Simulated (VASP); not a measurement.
# KLuS2 (R-3m) in VASP: a series of runs, part 2 of 2

VASP 6.6.1. The steps go on from the part before.

### 3 Single point, r2SCAN

This run uses another cell than the first one, of 23.70 Å³/atom.

Contents of POSCAR:

```
KLuS2
1.0
    1.9491704710      1.1253540978      7.2027918097
   -1.9491704710      1.1253540978      7.2027918097
    0.0000000000     -2.2507081906      7.2027918105
K Lu S
1 1 2
Direct
    0.0000000000      0.0000000000      0.0000000000
    0.5000000000      0.5000000000      0.5000000000
    0.2341506600      0.2341506600      0.2341506600
    0.7658493400      0.7658493400      0.7658493400
```

Contents of INCAR.step1:

```
SYSTEM = KLuS2
PREC     = Accurate       ! precision mode
ENCUT    = 520            ! plane-wave cutoff, eV
ISMEAR   = -1             ! smearing method
SIGMA    = 0.02           ! smearing width, eV
LREAL    = .FALSE.        ! projectors in reciprocal space
LASPH    = .TRUE.         ! aspherical terms in the spheres
NELM     = 80             ! most SCF steps
NBANDS   = 31             ! bands
GGA      = PE             ! functional
ALGO     = Normal         ! electronic algorithm
EDIFF    = 1E-4           ! SCF threshold, eV
LWAVE    = .TRUE.         ! write WAVECAR
LCHARG   = .FALSE.        ! write CHGCAR
```

Contents of INCAR.step2:

```
SYSTEM = KLuS2
PREC     = Accurate       ! precision mode
ENCUT    = 520            ! plane-wave cutoff, eV
EDIFF    = 1E-7           ! SCF threshold, eV
ISMEAR   = -1             ! smearing method
SIGMA    = 0.02           ! smearing width, eV
LREAL    = .FALSE.        ! projectors in reciprocal space
LASPH    = .TRUE.         ! aspherical terms in the spheres
NELM     = 80             ! most SCF steps
ALGO     = Normal         ! electronic algorithm
ISIF     = 2              ! what is computed and relaxed
LWAVE    = .FALSE.        ! write WAVECAR
LCHARG   = .TRUE.         ! write CHGCAR
METAGGA  = R2SCAN         ! meta-GGA
LMIXTAU  = .TRUE.       
LELF     = .TRUE.         ! ELF
LVHAR    = .TRUE.       
NBANDS   = 31             ! bands
ISTART   = 1
```

Contents of KPOINTS:

```
Automatic mesh
0
G
  8 8 8
  0 0 0
```

Potentials or basis: VASP PAW PBE potentials, release 64 (K_sv, Lu, S).

On the command line:

```sh
$ cat potpaw_PBE.64/K_sv/POTCAR potpaw_PBE.64/Lu/POTCAR potpaw_PBE.64/S/POTCAR > POTCAR
$ cp INCAR.step1 INCAR
$ mpirun -np 1 vasp_std > vasp.out
$ cp INCAR.step2 INCAR
$ mpirun -np 1 vasp_std > vasp.out
```

OUTCAR:

```text
SYSTEM = KLuS2
   PREC = Accurate
   ENCUT = 520
   EDIFF = 1E-7
   ISMEAR = -1
   LREAL = .FALSE.
   LASPH = .TRUE.
   NELM = 80
   ISIF = 2
   METAGGA = R2SCAN
   ISTART = 1

 ion  position               nearest neighbor table
   1  0.000  0.000  0.000-   4 3.11   4 3.11   3 3.11   3 3.11   4 3.11   3 3.11
   2  0.500  0.500  0.500-   3 2.68   3 2.68   4 2.68   4 2.68   3 2.68   4 2.68
   3  0.234  0.234  0.234-   2 2.68   2 2.68   2 2.68   1 3.11   1 3.11   1 3.11
[... 1017 lines left out ...]
  Direction    XX          YY          ZZ          XY          YZ          ZX
  --------------------------------------------------------------------------------------
  -------------------------------------------------------------------------------------
  Total        1.5240703      1.5240703      1.3504962      0.0000000     -0.0000000      0.0000000
  in kB       25.7587307     25.7587307     22.8251069      0.0000000     -0.0000000      0.0000000
  external PRESSURE =      24.7808561 kB  Pullay stress =       0.0000000 kB

 VOLUME and BASIS-vectors are now :
 -----------------------------------------------------------------------------
  energy-cutoff  :      520.00
  volume of cell :       94.80
      direct lattice vectors                 reciprocal lattice vectors
     1.949170471  1.125354098  7.202791810     0.256519380  0.148101533  0.046278352
    -1.949170471  1.125354098  7.202791810    -0.256519380  0.148101533  0.046278352
     0.000000000 -2.250708191  7.202791810     0.000000000 -0.296203066  0.046278352

 POSITION                                       TOTAL-FORCE (eV/Angst)
 -----------------------------------------------------------------------------------
      0.00000      0.00000      0.00000         0.000000      0.000000      0.000000
      0.00000      0.00000     10.80419         0.000000      0.000000     -0.000000
      0.00000      0.00000      5.05962         0.000000      0.000000      0.038704
      0.00000      0.00000     16.54876         0.000000     -0.000000     -0.038704
 -----------------------------------------------------------------------------------
    total drift:                               -0.000000     -0.000000      0.000000

  FREE ENERGIE OF THE ION-ELECTRON SYSTEM (eV)
  ---------------------------------------------------
  free  energy   TOTEN  =       -68.6116729241 eV

  energy  without entropy=      -68.6116729241  energy(sigma->0) =      -68.61167292
```

OUTCAR.step1:

```text
SYSTEM = KLuS2
   PREC = Accurate
   ENCUT = 520
   ISMEAR = -1
   LREAL = .FALSE.
   LASPH = .TRUE.
[... 1044 lines left out ...]
      0.00000      0.00000     10.80419         0.000000      0.000000      0.000000
      0.00000      0.00000      5.05962         0.000000      0.000000      0.082474
      0.00000      0.00000     16.54876         0.000000     -0.000000     -0.082474
 -----------------------------------------------------------------------------------
    total drift:                               -0.000000     -0.000000      0.000000

  FREE ENERGIE OF THE ION-ELECTRON SYSTEM (eV)
  ---------------------------------------------------
  free  energy   TOTEN  =       -21.1478797287 eV

  energy  without entropy=      -21.1478797287  energy(sigma->0) =      -21.14787973
```

Wall time 24 min (1 thread of Intel Xeon 6975P-C (Granite Rapids), shared host); peak memory 0.61 GiB.

What came out:

| Item | Value |
| --- | --- |
| Free energy | -68.6117 eV |
| Pressure | 2.5 GPa |
| Largest force | 0.039 eV/Å |
| Band gap on the k mesh | 2.59 eV (least direct gap 3.46 eV) |

Forces on the atoms (eV/Å):
```
K    0.000  0.000  0.000
Lu   0.000  0.000  0.000
S    0.000  0.000  0.039
S    0.000  0.000 -0.039
```

Stress tensor (GPa, compression positive):
```
2.58 0.00 0.00
0.00 2.58 0.00
0.00 0.00 2.28
```

Levels at points of the mesh, in eV from the valence-band top:
| k point | band 19 | band 20 | band 21 | band 22 | band 23 | band 24 | band 25 | band 26 | band 27 | band 28 |
| --- | --- | --- | --- | --- | --- | --- | --- | --- | --- | --- |
| (0.00, 0.00, 0.00) | -1.82 | -1.82 | -0.35 | 0.00 | 0.00 | 4.10 | 4.16 | 4.16 | 4.57 | 6.20 |
| (0.50, 0.00, 0.00) | -2.59 | -1.67 | -1.61 | -1.35 | -0.98 | 3.10 | 5.24 | 6.00 | 6.39 | 7.44 |
| (0.50, 0.50, 0.00) | -2.43 | -1.79 | -1.69 | -0.97 | -0.88 | 2.59 | 5.65 | 6.00 | 6.30 | 6.82 |
| (0.50, 0.50, 0.50) | -1.76 | -1.76 | -1.20 | -0.12 | -0.12 | 4.24 | 4.24 | 4.36 | 5.26 | 6.34 |

Caveat: the PAW data sets were made with another functional, which shifts forces and pressure a little; spin-orbit coupling is left out, which moves the levels of the heavy elements. A k mesh can miss the band edges.

### 4 Single point, r2SCAN

This run uses another cell than the first one, of 24.19 Å³/atom.

Contents of POSCAR:

```
KLuS2
1.0
    1.9626134468      1.1331154125      7.2524678017
   -1.9626134468      1.1331154125      7.2524678017
    0.0000000000     -2.2662307930      7.2524678067
K Lu S
1 1 2
Direct
    0.0000000000      0.0000000000      0.0000000000
    0.5000000000      0.5000000000      0.5000000000
    0.2336357397      0.2336357397      0.2336357397
    0.7663642603      0.7663642603      0.7663642603
```

Contents of INCAR.step1:

```
PREC = Accurate
ENCUT = 520
ISMEAR = -1
SIGMA = 0.02
LREAL = F
LASPH = T
NELM = 80
NBANDS = 31
GGA = PE
ALGO = Normal
EDIFF = 1E-4
LWAVE = T
LCHARG = F
```

Contents of INCAR.step2:

```
PREC = Accurate
ENCUT = 520
EDIFF = 1E-7
ISMEAR = -1
SIGMA = 0.02
LREAL = F
LASPH = T
NELM = 80
ALGO = Normal
ISIF = 2
LWAVE = F
LCHARG = F
METAGGA = R2SCAN
LMIXTAU = T
NBANDS = 31
ISTART = 1
```

Contents of KPOINTS:

```
regular mesh
0
Gamma
  8 8 8
```

On the command line:

```sh
$ cat potpaw_PBE.64/K_sv/POTCAR potpaw_PBE.64/Lu/POTCAR potpaw_PBE.64/S/POTCAR > POTCAR
$ cp INCAR.step1 INCAR
$ mpirun -np 1 vasp_std > vasp.out
$ cp INCAR.step2 INCAR
$ mpirun -np 1 vasp_std > vasp.out
```

Run time: 24 min. Hardware: 1 thread of Intel Xeon 6975P-C (Granite Rapids), shared host; peak memory 0.69 GiB.

Results (log left out):

| Item | Value |
| --- | --- |
| Free energy | -68.6360 eV |
| Pressure | 1.3 GPa |
| Largest force | 0.033 eV/Å |
| Band gap on the k mesh | 2.65 eV (least direct gap 3.52 eV) |

Forces on the atoms (eV/Å):
```
K    0.000  0.000  0.000
Lu   0.000  0.000  0.000
S    0.000  0.000  0.033
S    0.000  0.000 -0.033
```

Stress tensor (GPa, compression positive):
```
1.34 0.00 0.00
0.00 1.34 0.00
0.00 0.00 1.13
```

Levels at points of the mesh, in eV from the valence-band top:
| k point | band 21 | band 22 | band 23 | band 24 | band 25 | band 26 |
| --- | --- | --- | --- | --- | --- | --- |
| (0.00, 0.00, 0.00) | -0.34 | 0.00 | 0.00 | 4.12 | 4.17 | 4.17 |
| (0.50, 0.00, 0.00) | -1.57 | -1.30 | -0.96 | 3.14 | 5.25 | 5.92 |
| (0.50, 0.50, 0.00) | -1.64 | -0.94 | -0.87 | 2.65 | 5.58 | 5.97 |
| (0.50, 0.50, 0.50) | -1.16 | -0.11 | -0.11 | 4.25 | 4.25 | 4.34 |

Caveat: the PAW data sets were made with another functional, which shifts forces and pressure a little; spin-orbit coupling is left out, which moves the levels of the heavy elements. A k mesh can miss the band edges.

### 5 The runs side by side

```tsv
cell	gap on the mesh (eV)	pressure (GPa)	largest force (eV/Å)
a = 7.493 Å, angles 29.9°, 4 atoms, atomic positions A	2.52	3.8	0.03
a = 7.546 Å, angles 29.9°, 4 atoms, atomic positions B	2.59	2.5	0.04
a = 7.598 Å, angles 29.9°, 4 atoms, atomic positions C	2.65	1.3	0.03
```

Alike in all rows: task single point; level r2SCAN; potentials or basis VASP PAW PBE potentials, release 64 (K_sv, Lu, S); no spin polarisation; k mesh 8 × 8 × 8; cutoff (eV) 520; smearing fermi-dirac 0.02 eV.

Caveats: the PAW data sets were made with another functional, which shifts forces and pressure a little; spin-orbit coupling is left out, which moves the levels of the heavy elements; the cell stands under pressure (at least some runs).

Total energies depend on the potentials used, so only differences within one code and one set of settings carry meaning.
